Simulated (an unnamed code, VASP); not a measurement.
# Cross-check of WS2 (Tungstenite) between VASP and the unnamed code

Wanted: the spread between two codes on one cell, functional and k mesh. The two relaxations start from unlike cells of this crystal (the structure described is the unnamed code's start), so only their ends are compared.

Main program and level: unnamed code; plane waves, with VASP 6.6.1 beside it; BLYP.

**1. Set-up**

The structure is hexagonal, space group P6_3/mmc (No. 194). The conventional cell has a = 3.153 Å, b = 3.153 Å, c = 12.323 Å, α = 90.00°, β = 90.00°, γ = 120.00°. Nearest to W lie 6 S at 2.40 Å. S has 3 W at 2.40 Å nearest. Farther neighbours and most contacts between anions are not listed.

Coordinates:

```cif
data_structure
_symmetry_space_group_name_H-M 'P 1'
_symmetry_Int_Tables_number 1
_cell_length_a 3.1532
_cell_length_b 3.1532
_cell_length_c 12.3230
_cell_angle_alpha 90.000
_cell_angle_beta 90.000
_cell_angle_gamma 120.000
_cell_volume 106.11
loop_
_atom_site_label
_atom_site_type_symbol
_atom_site_fract_x
_atom_site_fract_y
_atom_site_fract_z
_atom_site_occupancy
W1 W 0.33333 0.66667 0.25000 1
W2 W 0.66667 0.33333 0.75000 1
S3 S 0.33333 0.66667 0.62250 1
S4 S 0.66667 0.33333 0.12250 1
S5 S 0.33333 0.66667 0.87750 1
S6 S 0.66667 0.33333 0.37750 1
```

**2. VASP: relaxation of cell and atoms, BLYP**

The relaxed volume is the usual yardstick between codes: in a stiff, nearly cubic crystal its relative difference is about their pressure difference at one cell divided by the bulk modulus.

Lines of VASP's logs that name or quote its potential files are left out.

File INCAR:

```
SYSTEM = WS2
PREC = Accurate
ENCUT = 600
EDIFF = 1E-07
NELM = 120
ISMEAR = 0
SIGMA = 0.02
LREAL = .FALSE.
ALGO = Normal
GGA = B5
ALDAX = 1
AGGAX = 1
AGGAC = 1
ALDAC = 0
NBANDS = 24
LASPH = .TRUE.
LORBIT = 11
LWAVE = .FALSE.
LCHARG = .FALSE.
ISIF = 3
IBRION = 2
NSW = 80
EDIFFG = -0.005
GGA_COMPAT = .FALSE.
NELMIN = 4
EFERMI = MIDGAP
KPAR = 2
```

File POSCAR:

```
WS2
1.0
    3.2591008079      0.0000000000      0.0000000000
   -1.6295504039      2.8224637616      0.0000000000
    0.0000000000      0.0000000000     16.8325550466
W S
2 4
Direct
    0.3333333944      0.6666667887      0.2500000000
    0.6666666056      0.3333332113      0.7500000000
    0.3333333944      0.6666667887      0.6566427967
    0.6666666056      0.3333332113      0.1566427155
    0.3333333944      0.6666667887      0.8433572033
    0.6666666056      0.3333332113      0.3433572845
```

File KPOINTS:

```
Automatic mesh
0
Gamma
9 9 2
0 0 0
```

PAW data sets: W and S (PBE family, release 64).

Command:

```
$ mpirun -np 2 vasp_std
```

Numbers of over 12 decimals in the logs are rounded to 6 here.

Output:

```text
[banner, memory and clock lines left out]
running    2 mpi-ranks, on    1 nodes
 distrk:  each k-point on    1 cores,    2 groups
 distr:  one band on    1 cores,    1 groups

 POSCAR found type information on POSCAR W S
 POSCAR found :  2 types and       6 ions
|                                                                             |
|               ----> ADVICE to this user running VASP <----                  |
|                                                                             |
|     You enforced a specific xc type in the INCAR file but a different       |
|     [... a line on the potential file left out ...]
|     I HOPE YOU KNOW WHAT YOU ARE DOING!                                     |
|                                                                             |

 LDA part: xc-table for (Slater(with rela. corr.)+VWN5), standard interpolation
 POSCAR, INCAR and KPOINTS ok, starting setup
 FFT: planning ... GRIDC
 FFT: planning ... GRID_SOFT
 FFT: planning ... GRID
 WAVECAR not read
 entering main loop
       N       E                     dE             d eps       ncg     rms          rms(c)
DAV:   1     0.237239788593E+03    0.23724E+03   -0.16527E+04  1152   0.142E+03
DAV:   2    -0.235810147480E+02   -0.26082E+03   -0.25130E+03  1592   0.282E+02
DAV:   3    -0.451843375968E+02   -0.21603E+02   -0.21463E+02  1576   0.815E+01
DAV:   4    -0.457179618494E+02   -0.53362E+00   -0.53243E+00  1648   0.139E+01
DAV:   5    -0.457323049969E+02   -0.14343E-01   -0.14337E-01  1528   0.209E+00    0.361E+01
DAV:   6    -0.426239673059E+02    0.31083E+01   -0.18167E+01  1672   0.203E+01    0.162E+01
DAV:   7    -0.423434529066E+02    0.28051E+00   -0.44032E+00  1656   0.122E+01    0.973E+00
DAV:   8    -0.421868631684E+02    0.15659E+00   -0.49856E-01  1712   0.444E+00    0.109E+00
DAV:   9    -0.421814964346E+02    0.53667E-02   -0.77260E-02  1616   0.144E+00    0.459E-01
DAV:  10    -0.421804253409E+02    0.10711E-02   -0.11463E-02  1632   0.630E-01    0.271E-01
DAV:  11    -0.421803800064E+02    0.45334E-04   -0.12383E-03  1584   0.216E-01    0.835E-02
DAV:  12    -0.421803884196E+02   -0.84132E-05   -0.28158E-04  1464   0.102E-01    0.510E-02
DAV:  13    -0.421803863667E+02    0.20529E-05   -0.49330E-05  1584   0.367E-02    0.142E-02
DAV:  14    -0.421803865890E+02   -0.22224E-06   -0.69609E-06  1472   0.175E-02    0.527E-03
DAV:  15    -0.421803858950E+02    0.69396E-06   -0.17731E-06  1464   0.743E-03    0.196E-03
DAV:  16    -0.421803857985E+02    0.96494E-07   -0.21190E-07  1256   0.250E-03
   1 F= -.42180386E+02 E0= -.42180386E+02  d E =-.421804E+02
[... from here on, the cycles between the ionic steps are left out ...]
   2 F= -.42180402E+02 E0= -.42180402E+02  d E =-.164025E-04
   3 F= -.42180404E+02 E0= -.42180404E+02  d E =-.179883E-04
  17 F= -.42182486E+02 E0= -.42182486E+02  d E =-.131350E-02
  18 F= -.42183050E+02 E0= -.42183050E+02  d E =-.187812E-02
  19 F= -.42182957E+02 E0= -.42182957E+02  d E =-.178483E-02
  20 F= -.42183305E+02 E0= -.42183305E+02  d E =-.348244E-03
  21 F= -.42183355E+02 E0= -.42183355E+02  d E =-.397503E-03
  22 F= -.42183401E+02 E0= -.42183401E+02  d E =-.443977E-03
 curvature:  -6.32 expect dE=-0.255E-03 dE for cont linesearch -0.170E-06
 ZBRENT: bracketing found
 ZBRENT: interpolating
 opt :   0.5591  next Energy=   -42.183402 (dE=-0.445E-03)
 bond charge predicted
       N       E                     dE             d eps       ncg     rms          rms(c)
DAV:   1    -0.421834280950E+02   -0.27086E-04   -0.65995E-03  1160   0.372E-01    0.804E-02
DAV:   2    -0.421834146058E+02    0.13489E-04   -0.34490E-04  1160   0.125E-01    0.402E-02
DAV:   3    -0.421834065135E+02    0.80922E-05   -0.11819E-05  1344   0.216E-02    0.249E-02
DAV:   4    -0.421833984717E+02    0.80418E-05   -0.21229E-05  1296   0.192E-02    0.891E-03
DAV:   5    -0.421833982650E+02    0.20671E-06   -0.16552E-06  1488   0.691E-03    0.595E-03
DAV:   6    -0.421833980923E+02    0.17271E-06   -0.13047E-07   720   0.222E-03    0.399E-03
DAV:   7    -0.421833979890E+02    0.10327E-06   -0.88030E-07  1360   0.465E-03    0.312E-03
DAV:   8    -0.421833980499E+02   -0.60861E-07   -0.49102E-08   600   0.144E-03
  23 F= -.42183398E+02 E0= -.42183398E+02  d E =-.440977E-03
 curvature: -29.67 expect dE=-0.523E-03 dE for cont linesearch -0.112E-05
 trial: gam= 0.00000 g(F)=  0.358E-05 g(S)=  0.141E-04 ort =-0.672E-04 (trialstep = 0.372E+00)
 search vector abs. value=  0.176E-04
 reached required accuracy - stopping structural energy minimisation
```

From OUTCAR (step 2):

```text
ion  position               nearest neighbor table
   1  0.333  0.667  0.250-   4 2.45   6 2.45   4 2.45   6 2.45   4 2.45   6 2.45
   2  0.667  0.333  0.750-   3 2.45   5 2.45   3 2.45   5 2.45   3 2.45   5 2.45
   3  0.333  0.667  0.657-   2 2.45   2 2.45   2 2.45
   4  0.667  0.333  0.157-   1 2.45   1 2.45   1 2.45
   5  0.333  0.667  0.843-   2 2.45   2 2.45   2 2.45
   6  0.667  0.333  0.343-   1 2.45   1 2.45   1 2.45

  LATTYP: Found a hexagonal cell.
 ALAT       =     3.2591008079
 C/A-ratio  =     5.1647850247

 Subroutine GETGRP returns: Found 24 space group operations
 (whereof 12 operations were pure point group operations)

The static configuration has the point symmetry D_3d.
 The point group associated with its full space group is D_6h.

 Found     24 irreducible k-points:

   k-points           NKPTS =     24   k-points in BZ     NKDIM =     24   number of bands    NBANDS=     24

   dimension x,y,z NGX =    28 NGY =   28 NGZ =  140
   dimension x,y,z NGXF=    56 NGYF=   56 NGZF=  280

   ENCUT  =  600.0 eV  44.10 Ry    6.64 a.u.   6.51  6.51 33.62*2*pi/ulx,y,z

   NELECT =      36.0000    total number of electrons

 k-points in reciprocal lattice and weights: Automatic mesh
   0.00000000  0.00000000  0.00000000       0.006
   0.11111111 -0.00000000  0.00000000       0.037
   0.22222222 -0.00000000  0.00000000       0.037
   0.33333333  0.00000000  0.00000000       0.037
   0.44444444 -0.00000000  0.00000000       0.037
   0.11111111  0.11111111  0.00000000       0.037
   0.22222222  0.11111111  0.00000000       0.074
   0.33333333  0.11111111  0.00000000       0.074
   0.44444444  0.11111111  0.00000000       0.037
[...]
0.33333333  0.22222222  0.50000000       0.074
   0.33333333  0.33333333  0.50000000       0.012

 average (electrostatic) potential at core
       1 -44.2079       2 -44.2081       3 -89.2972       4 -89.2971       5 -89.2972
       6 -89.2971

 E-fermi :   2.8856

 k-point     1 :       0.0000    0.0000    0.0000
  band No.  band energies     occupation
    ...
     14       0.3339      2.00000
     15       0.3340      2.00000
     16       0.3340      2.00000
     17       2.0925      2.00000
     18       2.1736      2.00000
     19       4.7358      0.00000
     20       4.7358      0.00000
     21       4.7359      0.00000
     22       4.7360      0.00000
     23       4.8504      0.00000
    ...

 k-point     2 :       0.1111   -0.0000    0.0000
  band No.  band energies     occupation
    ...
     14       0.0662      2.00000
     15       0.6695      2.00000
     16       0.7157      2.00000
     17       1.9688      2.00000
     18       2.0200      2.00000
     19       4.4736      0.00000
     20       4.5460      0.00000
     21       4.6063      0.00000
     22       4.6299      0.00000
     23       4.6997      0.00000
    ...

 k-point     3 :       0.2222   -0.0000    0.0000
  band No.  band energies     occupation
    ...
     14      -0.1683      2.00000
     15       0.5640      2.00000
     16       0.6007      2.00000
     17       1.4655      2.00000
     18       1.4764      2.00000
     19       4.2251      0.00000
     20       4.3303      0.00000
     21       4.4320      0.00000
     22       4.4327      0.00000
     23       4.8197      0.00000
    ...

  Total        0.0220177      0.0220177      0.0279191      0.0000000     -0.0000000      0.0000000
  in kB        0.2137881      0.2137880      0.2710893      0.0000000     -0.0000000      0.0000000
  external PRESSURE =       0.2328885 kB  Pullay stress =       0.0000000 kB

  energy-cutoff  :      600.00
  volume of cell :      165.01
      direct lattice vectors                 reciprocal lattice vectors
     3.258970503  0.000000000  0.000000000     0.306845367  0.177157276  0.000000000
    -1.629485252  2.822350915  0.000000000    -0.000000000  0.354314552  0.000000000
    -0.000000000 -0.000000000 17.939418204    -0.000000000 -0.000000000  0.055743168

 POSITION                                       TOTAL-FORCE (eV/Angst)
 -----------------------------------------------------------------------------------
      0.00000      1.88157      4.48485         0.000000      0.000000      0.000000
      1.62949      0.94078     13.45456        -0.000000      0.000000      0.000000
      0.00000      1.88157     11.88339        -0.000000     -0.000000     -0.004306
      1.62949      0.94078      2.91368         0.000000      0.000000     -0.004306
      0.00000      1.88157     15.02574        -0.000000     -0.000000      0.004306
      1.62949      0.94078      6.05603         0.000000     -0.000000      0.004306
 -----------------------------------------------------------------------------------
    total drift:                               -0.000000     -0.000151      0.000001

  FREE ENERGIE OF THE ION-ELECTRON SYSTEM (eV)
  ---------------------------------------------------
  free  energy   TOTEN  =       -42.1833980499 eV

  energy  without entropy=      -42.1833980499  energy(sigma->0) =      -42.18339805

 reached required accuracy - stopping structural energy minimisation

 total charge
# of ion       s       p       d       tot
------------------------------------------
    1        0.528   0.623   4.194   5.345
    2        0.528   0.623   4.194   5.345
    3        1.368   2.361   0.000   3.729
    4        1.368   2.361   0.000   3.729
    5        1.368   2.361   0.000   3.729
    6        1.368   2.361   0.000   3.729
--------------------------------------------------
tot          6.530  10.690   8.387  25.607

[... 3 further parts left out ...]
```

This run has no spin polarisation, so a moment on W, if there is one, isn't seen. The data set W keeps the semicore shell frozen, which is cheaper and a little less accurate.

(Continued in part 2 of 2.)

[Lines on the potential files, build, host, timing and source positions are cut from VASP's logs without a mark.]

[Logs are printed without paths, hosts, clocks, repeated set-up lines and the standing remarks that a program may print on its own settings, such as how far it seeks lower states.]

[Hosts, paths, dates, database ids (printed as entryN), source tags and the programs' standing remarks are cut or masked in the printed files.]

[VASP runs that did not converge can be left out without a line of their own.]
